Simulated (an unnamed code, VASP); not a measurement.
## SiNi in two plane-wave programs

One calculation is typed for both programs; each brings its own data sets. How far apart do they land? The cell is taken from a series of runs on this material, whose earlier steps may have relaxed, scaled, displaced or heated it; both programs get it as it stands.

Program: the unnamed code. Level of theory: plane waves, with VASP 6.6.1 beside it; PBEsol. Results are calculated unless marked as measured.

## (1) The structure

The structure is orthorhombic, space group Pnma (No. 62). The conventional cell has a = 5.155 Å, b = 3.391 Å, c = 5.617 Å, α = 90.00°, β = 90.00°, γ = 90.00°. Nearest to Si lie 6 Ni at 2.28 to 2.41 Å. Nearest to Ni lie 6 Si at 2.28 to 2.41 Å. Farther neighbours are not listed.

## (2) the unnamed code: zone-centre phonons, PBEsol

The unnamed code runs on its PAW soft_1 files.

Second derivatives magnify differences that forces hide, and they need a tight electronic threshold.

Contents of input.yaml:

```yaml
crystal:
  lattice:
    - [5.1549886283, 0.0, 0.0]
    - [0.0, 3.3909231347, 0.0]
    - [0.0, 0.0, 5.6174672672]
  atoms:
    - { symbol: Si, position: [0.3192416138, 0.75, 0.0851464222] }
    - { symbol: Si, position: [0.1807583862, 0.25, 0.5851464222] }
    - { symbol: Si, position: [0.8192416138, 0.75, 0.4148535778] }
    - { symbol: Si, position: [0.6807583862, 0.25, 0.9148535778] }
    - { symbol: Ni, position: [0.0075981037, 0.25, 0.189335594] }
    - { symbol: Ni, position: [0.4924018963, 0.75, 0.689335594] }
    - { symbol: Ni, position: [0.5075981037, 0.25, 0.310664406] }
    - { symbol: Ni, position: [0.9924018963, 0.75, 0.810664406] }
kpoints:
  mp_grid: { grid: [8, 12, 6] }
hamiltonian:
  xc: pbesol
  pseudopotentials: { kind: paw, paw: { folder: soft_1 }, xc_functional: pbe }
scf:
  occupations: { method: methfessel_paxton, width: 0.2 }
output:
  eigenvalues: true
phonons:
  method: dfpt
```

Command:

```console
$ dft run input.yaml --threads 4 --pin off --max-ram 16384MiB --backend cpu --events-out ev --progress --plain --runs-dir out
```

Numbers of over 12 decimals in the logs are rounded to 6 here.

The program printed:

```text
zone centre: on kpoints.mp_grid the ground state, and the responses unless they are solved on pairs of k-points, stand on 182 of the mesh's 576 k-points, reduced under 2 symmetry operations, with k and −k counted as one. Each operation leaves every solved displacement unchanged or reverses it
Engine: dft, aarch64-unknown-linux-gnu
Pseudopotentials: kind: paw
Pseudopotential: Si, paw, valence charge 4, recommended cutoff 420 eV (normal), soft_1/Si.paw
Pseudopotential: Ni, paw, valence charge 18, recommended cutoff 420 eV (normal), soft_1/Ni.paw
Functional definition: PBEsol
  exchange = pbesol_x
  correlation = pbesol_c
Crystal: 8 atoms, lattice volume = 98.194 Å³
Basis set: ecut = 420 eV, 1925 PW (Γ), exchange–correlation on 72×48×80 points (8 copies of the dense FFT grid, shifted against one another)
Bands: 53, of which v1, the nominal top of the filled ones, is band 44 counted from 1 (43 counted from 0)
Symmetry: 8 space group operations
k-points: 182 of 576 (irreducible under 2 space group operations, time reversal used)
Non-local potential: Si, projectors of the file, l = 0: 2, l = 1: 2, l = 2: 1
Non-local potential: Ni, projectors of the file, l = 0: 3, l = 1: 2, l = 2: 3, l = 3: 1
PAW form: soft (Blöchl's): semilocal exchange-correlation on the pseudo side does not see the compensation charge
PAW frozen core: Si, regenerated for the run's functional, and the local potential with it (the file was generated under x = pbe(κ = 0.804, μ = 0.219515), c = pbe(β = 0.066725))
PAW frozen core: Ni, regenerated for the run's functional, and the local potential with it (the file was generated under x = pbe(κ = 0.804, μ = 0.219515), c = pbe(β = 0.066725))
PAW one-centre angular grid: Si, 110 points (default); XC on 64 Gauss nodes
PAW one-centre angular grid: Ni, 590 points (default); XC on 64 Gauss nodes
Initial density: superposition of atomic densities (chi_scale 0.1, normalization cell, long waves kept (reshape's long-wave potential 0.00 eV rms))
Initial wavefunctions: pseudopotential atomic-orbital guess
Functional: x = pbesol(κ = 0.804, μ = 0.123457), c = pbesol(β = 0.046)
SCF iter   1: F=—  HF=-25712.266961 eV  |F-HF|=—  |Δ(HF+E_count)|=         —  Δρ=8.39e-2  dr2=8.13e0  ethr=3.10e-3  ⟨swp⟩=7.3  Hψ=38004  notcnv=0
preconditioner: auto → Kerker (q_TF=auto, 2.679 Å⁻¹)  [metal: Δε(μ)=0.045 eV  Ē_g=7.389 eV  σ=0.200 eV  W_gap=0.19  n_scr=34 (ndim 8)  ℏωp=28.0 eV  f_vac=0.000  D(μ)=1.20/eV (n_scr^D=4)]
SCF iter   2: F=—  HF=-25711.201974 eV  |F-HF|=—  |Δ(HF+E_count)|=    1.06e0  S|Δr|=    0.00e0  Δρ=3.55e-2  dr2=2.09e0  ethr=3.10e-3  ⟨swp⟩=2.9  Hψ=15889  notcnv=0  defer=403
SCF iter   3: F=—  HF=-25710.631466 eV  |F-HF|=—  |Δ(HF+E_count)|=   5.71e-1  S|Δr|=    0.00e0  Δρ=1.98e-2  dr2=4.60e-1  ethr=2.38e-3  ⟨swp⟩=2.7  Hψ=15393  notcnv=0  defer=403
SCF iter   4: F=—  HF=-25710.552420 eV  |F-HF|=—  |Δ(HF+E_count)|=   7.90e-2  S|Δr|=    0.00e0  Δρ=6.36e-3  dr2=2.38e-2  ethr=5.23e-4  ⟨swp⟩=2.5  Hψ=14580  notcnv=0  defer=365
SCF iter   5: F=—  HF=-25710.551196 eV  |F-HF|=—  |Δ(HF+E_count)|=   1.22e-3  S|Δr|=    0.00e0  Δρ=1.59e-3  dr2=2.49e-3  ethr=2.70e-5  ⟨swp⟩=2.1  Hψ=12438  notcnv=0  defer=365
SCF iter   6: F=—  HF=-25710.551265 eV  |F-HF|=—  |Δ(HF+E_count)|=   6.90e-5  S|Δr|=    0.00e0  Δρ=6.16e-4  dr2=3.75e-4  ethr=2.83e-6  ⟨swp⟩=1.5  Hψ=11951  notcnv=0  defer=365
SCF iter   7: F=—  HF=-25710.551230 eV  |F-HF|=—  |Δ(HF+E_count)|=   3.45e-5  S|Δr|=    0.00e0  Δρ=1.03e-4  dr2=1.13e-5  ethr=4.26e-7  ⟨swp⟩=2.5  Hψ=14268  notcnv=0  defer=365
SCF iter   8: F=—  HF=-25710.551220 eV  |F-HF|=—  |Δ(HF+E_count)|=   1.01e-5  S|Δr|=    0.00e0  Δρ=2.74e-5  dr2=5.58e-7  ethr=1.28e-8  ⟨swp⟩=2.5  Hψ=16556  notcnv=0  defer=365
SCF iter   9: F=—  HF=-25710.551228 eV  |F-HF|=—  |Δ(HF+E_count)|=   8.17e-6  S|Δr|=    0.00e0  Δρ=3.97e-6  dr2=1.11e-8  ethr=6.34e-10  ⟨swp⟩=2.3  Hψ=15644  notcnv=0  defer=365
SCF iter  10: F=—  HF=-25710.551228 eV  |F-HF|=—  |Δ(HF+E_count)|=   2.92e-9  S|Δr|=    0.00e0  Δρ=1.14e-6  dr2=8.22e-10  ethr=1.26e-11  ⟨swp⟩=2.0  Hψ=16243  notcnv=0  defer=365
SCF iter  11: F=—  HF=-25710.551228 eV  |F-HF|=—  |Δ(HF+E_count)|=  1.56e-10  S|Δr|=    0.00e0  Δρ=2.27e-7  dr2=4.23e-11  ethr=1.00e-12  ⟨swp⟩=2.0  Hψ=14348  notcnv=0  defer=365
SCF iter  12: F=-25710.551228 eV  HF=-25710.551228 eV  |F-HF|=7.28e-12  |Δ(HF+E_count)|=  3.64e-12  S|Δr|=    0.00e0  Δρ=6.81e-8  dr2=3.36e-12  ethr=1.00e-12  ⟨swp⟩=12.0  Hψ=50810  notcnv=0
SCF 1 converged in 12 iterations: F = -25710.551228 eV  dr2 = 3.36e-12
  greatest PAW one-centre occupation: 1.001 electrons in one spin orbital (limit 2), on the Ni atom at site 7 (counted from 0), in its partial waves of l = 1
DFPT response loops at Γ: preconditioner auto → Kerker (q_TF=auto, 2.679 Å⁻¹) (partly filled bands, converged f_vac=0.000); β = 1.00, the filter's whole step (`scf.mixing.beta` (0.50) is not read by the response loops under this deck's `scf.mixing.preconditioner`; to damp them name `kerker` or `kerker_dos`, under which they read `scf.mixing.beta`, and type it under 1.00, their step now; both keys bind the ground state too); Broyden in place of MSR1
SCF converged after 12 iterations
Stability not checked: this state was not tested for a lower state beside it, because cold or Methfessel-Paxton smearing, or corrected tetrahedra, fill the levels in a way that the test cannot read (fill_not_monotonic; see scf.lower_state_search)
Free energy (F): -25710.551228 eV
Harris-Foulkes:  -25710.551228 eV  (|F-HF|=7.28e-12)
Internal energy: -25710.557835 eV  (E = F + TS)
E sigma→0 (E₀):  -25710.552880 eV
Entropy (-TS):   0.006607 eV (0.826 meV/atom)
Fermi energy:    14.255154 eV
Step filling:    the computed levels leave a gap of 0.0000 eV = 0.0 smearing widths at the electron count; against every level under it full and every level over it empty, smearing changes F+E_penalty+E_count by +2.425 meV and its σ→0 estimate by +0.773 meV
--- Per-component energies (eV) ---
  E_band       = -1336.467082
  E_kinetic    = 1540.416986
  E_local      = -15122.865408  (includes V_loc(G=0)·N_el)
  E_nonlocal   = -381.178728
  E_hartree    = 7899.369561
  E_xc         = -681.142011
  E_vxc        = -784.420819  (∫ρ·V_xc dr)
  E_paw        = -8474.492929  (= ΣΔE_a)
  E_vpaw       = -2387.162085  (= ΣTr[D̂ρ^β])
  E_aug_tail   = 0.003783  (compensation charges beyond the density's cutoff)
  E_ewald      = -10491.584489
  E_core_change = 0.915400  (= ΣΔE_core)
  E_smearing   = 0.006607  (= −TS)
  E_closure    = -0.000000  (closes the sum)
  Σ components = -25710.551228   (vs F -25710.551228, Δ=0.00e0)
--- Band table (eV; the first three rows and the last of 182) ---
  k-point 0: bands = [... 40 lower, 12.4103, 13.0401, 13.0970, 13.3216, 14.8872, 15.5014, 17.5873, 17.9571, ... 5 higher]
  k-point 1: bands = [... 40 lower, 12.6292, 12.9549, 13.3263, 13.4502, 15.0954, 15.8372, 16.9771, 18.1382, ... 5 higher]
  k-point 2: bands = [... 40 lower, 12.6817, 12.8696, 13.4630, 14.2110, 15.0016, 16.0518, 16.6161, 17.5555, ... 5 higher]
  k-point 181: bands = [... 40 lower, 12.3791, 12.3791, 12.3791, 12.3791, 16.7326, 16.7326, 16.7326, 16.7326, ... 5 higher]
--- Phonons (Γ-DFPT): 6 representative perturbations + reference, on 182 of 576 k-points (Σ response iterations 23) ---
  k mesh reduced under 2 symmetry operations, with k and −k counted as one. Each operation leaves every solved displacement unchanged or reverses it
  ASR residual: 2.037e-5 → 0.000e0 eV/Å²; symmetrization residual: 8.172e-7 eV/Å²
  ASR residual per site (eV/Å²): 2.04e-5 2.04e-5 2.04e-5 2.04e-5 1.21e-5 1.21e-5 1.21e-5 1.21e-5
  Γ frequencies (cm⁻¹): 0.00 0.00 0.00 147.70 159.73 182.30 186.62 194.76 209.36 214.81 222.87 245.22 266.54 279.74 283.29 284.15 308.31 313.28 322.69 324.92 346.94 370.54 375.59 394.40
  non-analytic LO–TO correction: not included (Born effective charges unavailable; polar crystals: no LO–TO splitting at Γ)
```

Elapsed: 3.8 min, on 4 threads of Arm Neoverse V1, shared host; peak memory 3 GiB.

(Continued in part 2 of 3.)

[Lines on the potential files, build, host, timing and source positions are cut from VASP's logs without a mark.]

[Logs are printed without paths, hosts, clocks, repeated set-up lines and the standing remarks that a program may print on its own settings, such as how far it seeks lower states.]

[Hosts, paths, dates, database ids (printed as entryN), source tags and the programs' standing remarks are cut or masked in the printed files.]

[VASP runs that did not converge can be left out without a line of their own.]
